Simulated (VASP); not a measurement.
# Ti9O20 (a cell with a defect) in VASP: further runs

The runs below take Ti9O20 (a cell with a defect) through single point, with PBE+U.

All numbers are computed with VASP 6.6.1; they aren't measurements. Logs are shortened: lines on timing, memory, paths and dates and some standing lists are left out, and cuts for length are marked.

**1. The cell of the first run**

The cell holds a defect, 29 atoms: a = 7.767 Å, b = 7.767 Å, c = 7.767 Å, α = 102.01°, β = 113.33°, γ = 113.33°.

**2. Single point, PBE+U, collinear spin (atoms taken out, then relaxed in part)**

The input, INCAR:

```
PREC = Accurate ; ENCUT = 520
EDIFF = 1E-6 ; ISMEAR = 0
SIGMA = 0.01 ; LREAL = False
LASPH = True ; NELM = 200
ALGO = Normal ; ISIF = 2
LWAVE = False ; LCHARG = True
ISPIN = 2 ; MAGMOM = 0 0 0 0 0 0 0 0 0 0.167 0 0.167 0 0 0 0 0.167 0 0 0 0 0 0.167 0.167 0 0 0.167 0 0
LORBIT = 11 ; LMAXMIX = 4
LDAU = True ; LDAUTYPE = 2
LDAUL = 2 -1 ; LDAUU = 4 0
LDAUJ = 0 0 ; LDAUPRINT = 1
GGA = PE ; LELF = True
LVHAR = True ; NELECT = 229.0
NBANDS = 138 ; GGA_COMPAT = False
```

The input, KPOINTS:

```
Automatic mesh
0
Gamma
  2 2 2
  0.5 0.5 0.5
```

The input, POSCAR:

```
Ti9O20
1.0
   -5.7270011024     -1.9090003675     -4.8875564549
    1.9090003675     -5.7270011024      4.8875564549
   -1.9090003675      5.7270011024      4.8875564549
Ti O
9 20
Direct
    0.8043946645      0.6055427307      0.2012282750
    0.5956855444      0.1988519338      0.3944572693
    0.1956053355      0.3968336106      0.8011480662
    0.4043144556      0.7987717250      0.6031663894
    0.7060512551      0.6604773006      0.5664772303
    0.5000000000      0.2500000000      0.7500000000
    0.2939487449      0.8604259752      0.9544260455
    0.9059999296      0.0455739545      0.3395226994
    0.0940000704      0.4335227697      0.1395740248
    0.6844023501      0.8425017251      0.7419624074
    0.5000000000      0.4557800549      0.9557800549
    0.3155976499      0.0575600573      0.1580993749
    0.9011691176      0.2606942230      0.5629277353
    0.0988308824      0.6617586177      0.3595251055
    0.4070915351      0.0104872753      0.8109536719
    0.2042648373      0.6200146577      0.0102452524
    0.0000000000      0.2481622551      0.2481622551
    0.5929084649      0.4038621368      0.6033957402
    0.7957351627      0.8059804151      0.4157498204
    0.6977664878      0.4370722647      0.3382413823
    0.5000000000      0.0442199451      0.5442199451
    0.3022335122      0.6404748945      0.7393057770
    0.8994606823      0.8419006251      0.1574982749
    0.1005393177      0.2580375926      0.9424399427
    0.3902305947      0.5842501796      0.3799853423
    0.1995336033      0.1890463281      0.5961378632
    0.0000000000      0.7518377449      0.7518377449
    0.6097694053      0.9897547476      0.1940195849
    0.8004663967      0.3966042598      0.9895127247
```

Potentials or basis: VASP PAW PBE potentials, release 64 (Ti_sv, O).

Launch:

```bash
> cat potpaw_PBE.64/Ti_sv/POTCAR potpaw_PBE.64/O/POTCAR > POTCAR
> mpirun -np 1 vasp_std > vasp.out
```

OUTCAR:

```text
PREC = Accurate
   ENCUT = 520
   EDIFF = 1E-6
   ISMEAR = 0
   LREAL = False
   LASPH = True
   NELM = 200
   ISIF = 2
   ISPIN = 2
   LORBIT = 11
   GGA = PE
   NELECT = 229.0

 ion  position               nearest neighbor table
   1  0.804  0.606  0.201-  23 1.85  14 1.92  11 1.98  20 1.99  29 2.04  19 2.07
   2  0.596  0.199  0.394-  12 1.85  20 1.92  21 1.98  13 1.99  18 2.04  28 2.07
   3  0.196  0.397  0.801-  24 1.85  13 1.92  11 1.98  22 1.99  26 2.04  16 2.07
   4  0.404  0.799  0.603-  10 1.85  22 1.92  21 1.98  14 1.99  15 2.04  25 2.07
   5  0.706  0.660  0.566-  10 1.86  27 1.86  19 1.93  18 1.97  25 2.04  20 2.17
   6  0.500  0.250  0.750-  15 1.94  18 1.94  29 1.94  26 1.94  11 2.01  21 2.01
   7  0.294  0.860  0.954-  12 1.86  27 1.86  16 1.93  15 1.97  28 2.04  22 2.17
   8  0.906  0.046  0.340-  23 1.86  17 1.86  28 1.93  26 1.97  19 2.04  13 2.17
   9  0.094  0.434  0.140-  24 1.86  17 1.86  25 1.93  29 1.97  16 2.04  14 2.17
  10  0.684  0.843  0.742-   4 1.85   5 1.86
  11  0.500  0.456  0.956-   1 1.98   3 1.98   6 2.01
  12  0.316  0.058  0.158-   2 1.85   7 1.86
  13  0.901  0.261  0.563-   3 1.92   2 1.99   8 2.17
  14  0.099  0.662  0.360-   1 1.92   4 1.99   9 2.17
  15  0.407  0.010  0.811-   6 1.94   7 1.97   4 2.04
  16  0.204  0.620  0.010-   7 1.93   9 2.04   3 2.07
  17  0.000  0.248  0.248-   8 1.86   9 1.86
  18  0.593  0.404  0.603-   6 1.94   5 1.97   2 2.04
  19  0.796  0.806  0.416-   5 1.93   8 2.04   1 2.07
  20  0.698  0.437  0.338-   2 1.92   1 1.99   5 2.17
  21  0.500  0.044  0.544-   4 1.98   2 1.98   6 2.01
  22  0.302  0.640  0.739-   4 1.92   3 1.99   7 2.17
  23  0.899  0.842  0.157-   1 1.85   8 1.86
  24  0.101  0.258  0.942-   3 1.85   9 1.86
  25  0.390  0.584  0.380-   9 1.93   5 2.04   4 2.07
  26  0.200  0.189  0.596-   6 1.94   8 1.97   3 2.04
  27  0.000  0.752  0.752-   5 1.86   7 1.86
  28  0.610  0.990  0.194-   8 1.93   7 2.04   2 2.07
  29  0.800  0.397  0.990-   6 1.94   9 1.97   1 2.04

  LATTYP: Found a body centered tetragonal cell.
 ALAT       =     8.5373091815
 C/A-ratio  =     1.1449875718

  Lattice vectors:

 A1 = (  -1.9090003675,   5.7270011024,  -4.8875564549)
 A2 = (   1.9090003675,  -5.7270011024,  -4.8875564549)
 A3 = (  -5.7270011024,  -1.9090003675,   4.8875564549)

Analysis of symmetry for initial positions (statically):
=====================================================================
 Subroutine PRICEL returns:
 Original cell was already a primitive cell.

 Routine SETGRP: Setting up the symmetry group for a
 body centered tetragonal supercell.

 Subroutine GETGRP returns: Found  4 space group operations
 (whereof  4 operations were pure point group operations)
 out of a pool of 16 trial point group operations.

The static configuration has the point symmetry S_4 .

Analysis of symmetry for dynamics (positions and initial velocities):
=====================================================================
 Subroutine PRICEL returns:
 Original cell was already a primitive cell.

 Routine SETGRP: Setting up the symmetry group for a
 body centered tetragonal supercell.

 Subroutine GETGRP returns: Found  4 space group operations
 (whereof  4 operations were pure point group operations)
 out of a pool of 16 trial point group operations.

The dynamic configuration has the point symmetry S_4 .

Analysis of structural, dynamic, and magnetic symmetry:
=====================================================================
 Subroutine PRICEL returns:
 Original cell was already a primitive cell.

 Routine SETGRP: Setting up the symmetry group for a
 body centered tetragonal supercell.

 Subroutine GETGRP returns: Found  4 space group operations
 (whereof  4 operations were pure point group operations)
 out of a pool of 16 trial point group operations.

The overall configuration has the point symmetry S_4 .

 Subroutine INISYM returns: Found  4 space group operations
 (whereof  4 operations are pure point group operations),
 and found     1 'primitive' translations

[... 152 lines left out ...]
   angular momentum for each species LDAUL =     2   -1
   U (eV)           for each species LDAUU =   4.0  0.0
   J (eV)           for each species LDAUJ =   0.0  0.0
   GGA     = PE    functional components
   LHFCALC =     F    Hartree Fock is set to
   AEXX    =    0.0000 exact exchange contribution
   IVDW    =     0    specifies the selected vdW correction
   LEPSILON=     F    determine dielectric tensor
   LRPA    =     F    only Hartree local field effects (RPA)
 spin polarized calculation
 Gauss-broadening in eV      SIGMA  =   0.01
  energy-cutoff  :      520.00
  volume of cell :      356.23
 maximum number of plane-waves:      9606
 NGX is ok and might be reduce to    60
   NGX = 29   NGY = 29   NGZ = 29

atom =   1  type =  1  l = 2

 onsite density matrix

spin component  1
[... 281 lines left out ...]
[... 6 lines left out ...]
  o =  0.2411  v = -0.0005  0.0949  0.4901  0.0283 -0.8660  0.0000  0.0000  0.0000  0.0000  0.0000      0.0000  0.0000  0.0000  0.0000  0.0000  0.0000  0.0000  0.0000  0.0000  0.0000
  o =  0.2480  v =  0.0000  0.0000  0.0000  0.0000  0.0000 -0.0029 -0.0965 -0.5241 -0.0363  0.8454      0.0000  0.0000  0.0000  0.0000  0.0000  0.0000  0.0000  0.0000  0.0000  0.0000
  o =  0.2593  v =  0.0019  0.0336  0.8683 -0.0053  0.4949  0.0000  0.0000  0.0000  0.0000  0.0000      0.0000  0.0000  0.0000  0.0000  0.0000  0.0000  0.0000  0.0000  0.0000  0.0000
  o =  0.2668  v =  0.0000  0.0000  0.0000  0.0000  0.0000  0.0036  0.0351  0.8477 -0.0080  0.5292      0.0000  0.0000  0.0000  0.0000  0.0000  0.0000  0.0000  0.0000  0.0000  0.0000

 number of electron     229.0000026 magnetization       3.0000487

 Free energy of the ion-electron system (eV)
  ---------------------------------------------------
  ext. energy  EPLUGINS =         0.00000000
  ---------------------------------------------------
  free energy    TOTEN  =      -219.34886126 eV

  energy without entropy =     -219.34744566  energy(sigma->0) =     -219.34815346

 E-fermi :   2.3368     XC(G=0): -10.2678

 val. band max:        2.3367865231   @ k =   0.2500  -0.2500   0.2500
 cond. band min:       2.5492060830   @ k =  -0.2500   0.2500   0.2500
 fundamental gap:      0.2124195598
 Fermi energy:         2.3367935225

 spin component 1

 k-point     1 :       0.2500    0.2500    0.2500
  band No.  band energies     occupation
      1     -55.0511      1.00000
      2     -54.7743      1.00000
      3     -54.7741      1.00000
      4     -54.7728      1.00000
      5     -54.7718      1.00000
      6     -54.6676      1.00000
[... 376 lines left out ...]
    125       6.4299      0.00000
    126       6.4511      0.00000
 Fermi energy:         2.3367935225

 spin component 2

 k-point     1 :       0.2500    0.2500    0.2500
  band No.  band energies     occupation
      1     -55.0684      1.00000
      2     -54.8095      1.00000
      3     -54.8093      1.00000
      4     -54.8078      1.00000
      5     -54.8069      1.00000
      6     -54.7129      1.00000
[... 376 lines left out ...]
    125       6.4108      0.00000
    126       6.4191      0.00000
 [bands above 126 left out]

------------------------ aborting loop because EDIFF is reached ----------------------------------------

  FORCE on cell =-STRESS in cart. coord.  units (eV):
  Direction    XX          YY          ZZ          XY          YZ          ZX
  --------------------------------------------------------------------------------------
  -------------------------------------------------------------------------------------
  Total       25.4415315     25.4415315     16.7084711      0.0000003     -0.0000000      0.0000000
  in kB      114.4247646    114.4247646     75.1473184      0.0000012     -0.0000000      0.0000000
  external PRESSURE =     101.3322825 kB  Pullay stress =       0.0000000 kB

 VOLUME and BASIS-vectors are now :
 -----------------------------------------------------------------------------
  energy-cutoff  :      520.00
  volume of cell :      356.23
      direct lattice vectors                 reciprocal lattice vectors
    -5.727001102 -1.909000368 -4.887556455    -0.157150310 -0.052383437  0.000000000
     1.909000368 -5.727001102  4.887556455    -0.052383437 -0.104766873  0.102300609
    -1.909000368  5.727001102  4.887556455    -0.104766873  0.052383437  0.102300609

 POSITION                                       TOTAL-FORCE (eV/Angst)
 -----------------------------------------------------------------------------------
     -3.83493     -3.85110      0.01161         0.104168      0.293236     -0.019040
     -3.78490     -0.01693     -0.01161        -0.293236      0.104168      0.019040
     -1.89207      1.94210      4.89917        -0.104168     -0.293236     -0.019040
     -1.94210     -1.89207      4.87594         0.293236     -0.104168      0.019040
     -3.86411     -1.88619      2.54594         0.281839      0.084086     -0.313847
     -3.81800      1.90900      2.44378         0.000000     -0.000000     -0.000000
[... 21 lines left out ...]
     -1.97309     -5.72123      2.80548         0.190327      0.007900     -0.095159
     -5.71613      1.86750      2.86240        -0.033389     -0.020473     -0.116919
 -----------------------------------------------------------------------------------
    total drift:                               -0.000003      0.000002      0.000001

  FREE ENERGIE OF THE ION-ELECTRON SYSTEM (eV)
  ---------------------------------------------------
  free  energy   TOTEN  =      -219.3488612584 eV

  energy  without entropy=     -219.3474456643  energy(sigma->0) =     -219.34815346

 total charge

# of ion       s       p       d       tot
------------------------------------------
    1        2.232   6.300   1.633  10.166
    2        2.232   6.300   1.633  10.166
    3        2.232   6.300   1.633  10.166
    4        2.232   6.300   1.633  10.166
    5        2.240   6.310   1.644  10.194
    6        2.233   6.305   1.597  10.135
[... 21 lines left out ...]
   28        1.573   3.474   0.000   5.048
   29        1.570   3.512   0.000   5.082
--------------------------------------------------
tot         51.661 126.241  14.706 192.608

 magnetization (x)

# of ion       s       p       d       tot
------------------------------------------
    1       -0.001  -0.002  -0.035  -0.038
    2       -0.001  -0.002  -0.035  -0.038
    3       -0.001  -0.002  -0.035  -0.038
    4       -0.001  -0.002  -0.035  -0.038
    5       -0.002  -0.002  -0.045  -0.049
    6       -0.001  -0.000  -0.017  -0.018
[... 21 lines left out ...]
   28        0.003   0.171   0.000   0.174
   29        0.001   0.071   0.000   0.073
--------------------------------------------------
tot          0.030   2.765  -0.336   2.458
```

Run time: 7.4 min. Hardware: 1 thread of Intel Xeon 6975P-C (Granite Rapids), shared host; peak memory 0.76 GiB.

What came out:

```yaml
Free_energy: -219.3489 eV
Largest_force: 0.618 eV/Å
Net_moment: 3.00 μB per cell
Site_moments: Ti -0.04, -0.05, -0.02 (each value once); O +0.10, +0.06, +0.18, +0.07, +0.17, +0.29 (each value once) μB
Valence_electrons_inside_the_program's_atomic_spheres: Ti 10.17, 10.19, 10.13 (each value once); O 5.03, 5.08, 5.04, 5.05, 5.02 (each value once)
```

Forces on the atoms (eV/Å):
```
Ti   0.104  0.293 -0.019
Ti  -0.293  0.104  0.019
Ti  -0.104 -0.293 -0.019
Ti   0.293 -0.104  0.019
Ti   0.282  0.084 -0.314
Ti   0.000  0.000  0.000
Ti  -0.282 -0.084 -0.314
Ti  -0.084  0.282  0.314
Ti   0.084 -0.282  0.314
O   -0.505  0.003  0.355
O    0.000  0.000  0.155
O    0.505 -0.003  0.355
O    0.113 -0.005  0.028
O   -0.113  0.005  0.028
O   -0.020  0.033  0.117
O   -0.008  0.190  0.095
O    0.000  0.000 -0.002
O    0.020 -0.033  0.117
O    0.008 -0.190  0.095
O   -0.005 -0.113 -0.028
O    0.000  0.000 -0.155
O    0.005  0.113 -0.028
O   -0.003 -0.505 -0.355
O    0.003  0.505 -0.355
O   -0.190 -0.008 -0.095
O    0.033  0.020 -0.117
O    0.000  0.000  0.002
O    0.190  0.008 -0.095
O   -0.033 -0.020 -0.117
```

Eigenvalues of the final occupation matrices:
```
    site  spin  trace               eigenvalues
site 1 d     1   0.81  0.09 0.11 0.12 0.22 0.27
site 1 d     2   0.85  0.10 0.12 0.13 0.23 0.28
site 2 d     1   0.81  0.09 0.11 0.12 0.22 0.27
site 2 d     2   0.85  0.10 0.12 0.13 0.23 0.28
site 3 d     1   0.81  0.09 0.11 0.12 0.22 0.27
site 3 d     2   0.85  0.10 0.12 0.13 0.23 0.28
site 4 d     1   0.81  0.09 0.11 0.12 0.22 0.27
site 4 d     2   0.85  0.10 0.12 0.13 0.23 0.28
site 5 d     1   0.81  0.09 0.10 0.12 0.24 0.26
site 5 d     2   0.86  0.11 0.11 0.12 0.25 0.27
site 6 d     1   0.80  0.10 0.10 0.10 0.24 0.25
site 6 d     2   0.82  0.10 0.10 0.11 0.25 0.26
```

Caveat: the k points lie up to 0.49 Å⁻¹ apart; the cell carries a net charge on a neutralising background, which shifts energy and pressure; the cell differs from its parent crystal (atoms taken out, then relaxed in part); the cell is charged against a uniform background, so pressure and absolute levels hang on convention.

**3. Single point, PBE+U, collinear spin (atoms taken out, then relaxed in part)**

The input, INCAR:

```
PREC     = Accurate       # precision mode
ENCUT    = 520            # plane-wave cutoff, eV
EDIFF    = 1E-6           # SCF threshold, eV
ISMEAR   = 0              # smearing method
SIGMA    = 0.01           # smearing width, eV
LREAL    = False          # projectors in reciprocal space
LASPH    = True           # aspherical terms in the spheres
NELM     = 200            # most SCF steps
ALGO     = Normal         # electronic algorithm
ISIF     = 2              # what is computed and relaxed
LWAVE    = False          # write WAVECAR
LCHARG   = False          # write CHGCAR
ISPIN    = 2              # spin polarisation
MAGMOM   = 0 0 0 0 0 0 0 0 0 0.167 0 0.167 0 0 0 0 0.167 0 0 0 0 0 0.167 0.167 0 0 0.167 0 0 # initial moments
LORBIT   = 11             # projections on sites
LMAXMIX  = 4              # l up to which the mixer works
LDAU     = True           # DFT+U
LDAUTYPE = 2            
LDAUL    = 2 -1           # shell
LDAUU    = 4 0            # U, eV
LDAUJ    = 0 0          
LDAUPRINT= 1            
GGA      = PE             # functional
NBANDS   = 138            # bands
NELECT   = 227.0        
GGA_COMPAT= False
```

KPOINTS is that of step 2.

The input, POSCAR:

```
Ti9O20
1.0
   -5.7270011024     -1.9090003675     -4.8875564549
    1.9090003675     -5.7270011024      4.8875564549
   -1.9090003675      5.7270011024      4.8875564549
Ti O
9 20
Direct
    0.8002572299      0.6028938161      0.2001035282
    0.5972097121      0.1973634138      0.3971061840
    0.1997427701      0.3998462983      0.8026365862
    0.4027902879      0.7998964718      0.6001537017
    0.6939102042      0.6539296115      0.5590249119
    0.5000000000      0.2500000000      0.7500000000
    0.3060897958      0.8651147077      0.9600194073
    0.9050953004      0.0399805927      0.3460703885
    0.0949046996      0.4409750881      0.1348852923
    0.6844232326      0.8409362523      0.7471315351
    0.5000000000      0.4562398369      0.9562398369
    0.3155767674      0.0627083025      0.1565130197
    0.9015124976      0.2562929723      0.5650446943
    0.0984875024      0.6635321967      0.3547804748
    0.3957469265      0.0073180329      0.8044924451
    0.2010867589      0.6185177371      0.0062966600
    0.0000000000      0.2583573263      0.2583573263
    0.6042530735      0.4087455186      0.6115711065
    0.7989132411      0.8052099011      0.4174309782
    0.6912482780      0.4349553057      0.3364678033
    0.5000000000      0.0437601631      0.5437601631
    0.3087517220      0.6452195252      0.7437070277
    0.9061952828      0.8434869803      0.1590637477
    0.0938047172      0.2528684649      0.9372916975
    0.3877789229      0.5825690218      0.3814822629
    0.2028255879      0.1955075549      0.5912544814
    0.0000000000      0.7416426737      0.7416426737
    0.6122210771      0.9937033400      0.1947900989
    0.7971744121      0.3884288935      0.9926819671
```

Potentials or basis: VASP PAW PBE potentials, release 64 (Ti_sv, O).

Launch:

```bash
> cat potpaw_PBE.64/Ti_sv/POTCAR potpaw_PBE.64/O/POTCAR > POTCAR
> mpirun -np 1 vasp_std > vasp.out
```

Wall time 6.3 min (1 thread of Intel Xeon 6975P-C (Granite Rapids), shared host); peak memory 0.77 GiB.

The run converged. Its results:

| Quantity | Value |
| --- | --- |
| Free energy | -224.1626 eV |
| Largest force | 0.577 eV/Å |
| Net moment | 5.00 μB per cell |
| Site moments | Ti -0.06, -0.07, -0.03 (each value once); O +0.25, +0.08, +0.27, +0.13, +0.15, +0.63 (each value once) μB |
| Valence electrons inside the program's atomic spheres | Ti 10.11, 10.08 (each value once); O 4.97, 5.07, 5.01, 5.06, 5.04, 4.90 (each value once) |

Forces in eV/Å, atoms in the order of the input:
```
Ti   0.063  0.232 -0.016
Ti  -0.232  0.063  0.016
Ti  -0.063 -0.232 -0.016
Ti   0.232 -0.063  0.016
Ti   0.061  0.016 -0.267
Ti   0.000  0.000  0.000
Ti  -0.061 -0.016 -0.267
Ti  -0.016  0.061  0.267
Ti   0.016 -0.061  0.267
O   -0.469  0.013  0.335
O    0.000  0.000  0.136
O    0.469 -0.013  0.335
O    0.102  0.003  0.040
O   -0.102 -0.003  0.040
O    0.007 -0.007  0.108
O    0.008  0.081  0.117
O    0.000  0.000  0.008
O   -0.007  0.007  0.108
O   -0.008 -0.081  0.117
O    0.003 -0.102 -0.040
O    0.000  0.000 -0.136
O   -0.003  0.102 -0.040
O   -0.013 -0.469 -0.335
O    0.013  0.469 -0.335
O   -0.081  0.008 -0.117
O   -0.007 -0.007 -0.108
O    0.000  0.000 -0.008
O    0.081 -0.008 -0.117
O    0.007  0.007 -0.108
```

Levels at points of the mesh, in eV from the Fermi level:
Spin up:
```tsv
k point	band 113	band 114	band 115	band 116	band 117	band 118	band 119	band 120
(0.25, 0.25, 0.25)	-0.54	-0.53	-0.41	-0.36	3.64	3.67	3.69	3.80
```
Spin down:
| k point | band 107 | band 108 | band 109 | band 110 | band 111 | band 112 | band 113 | band 114 | band 115 | band 116 |
| --- | --- | --- | --- | --- | --- | --- | --- | --- | --- | --- |
| (0.25, 0.25, 0.25) | -0.36 | -0.35 | -0.29 | -0.28 | -0.20 | -0.03 | 0.05 | 0.13 | 0.39 | 0.49 |

Eigenvalues of the final occupation matrices:
| site | spin | trace | eigenvalues |
| --- | --- | --- | --- |
| site 1 d | 1 | 0.78 | 0.09 0.10 0.11 0.22 0.26 |
| site 1 d | 2 | 0.83 | 0.10 0.12 0.12 0.23 0.27 |
| site 2 d | 1 | 0.78 | 0.09 0.10 0.11 0.22 0.26 |
| site 2 d | 2 | 0.83 | 0.10 0.12 0.12 0.23 0.27 |
| site 3 d | 1 | 0.78 | 0.09 0.10 0.11 0.22 0.26 |
| site 3 d | 2 | 0.83 | 0.10 0.12 0.12 0.23 0.27 |
| site 4 d | 1 | 0.78 | 0.09 0.10 0.11 0.22 0.26 |
| site 4 d | 2 | 0.83 | 0.10 0.12 0.12 0.23 0.27 |
| site 5 d | 1 | 0.77 | 0.09 0.09 0.11 0.24 0.25 |
| site 5 d | 2 | 0.84 | 0.10 0.11 0.12 0.25 0.26 |
| site 6 d | 1 | 0.78 | 0.10 0.10 0.10 0.24 0.25 |
| site 6 d | 2 | 0.80 | 0.10 0.10 0.11 0.24 0.25 |

Caveat: the k points lie up to 0.49 Å⁻¹ apart; the cell carries a net charge on a neutralising background, which shifts energy and pressure; the cell differs from its parent crystal (atoms taken out, then relaxed in part); the cell is charged against a uniform background, so pressure and absolute levels hang on convention.
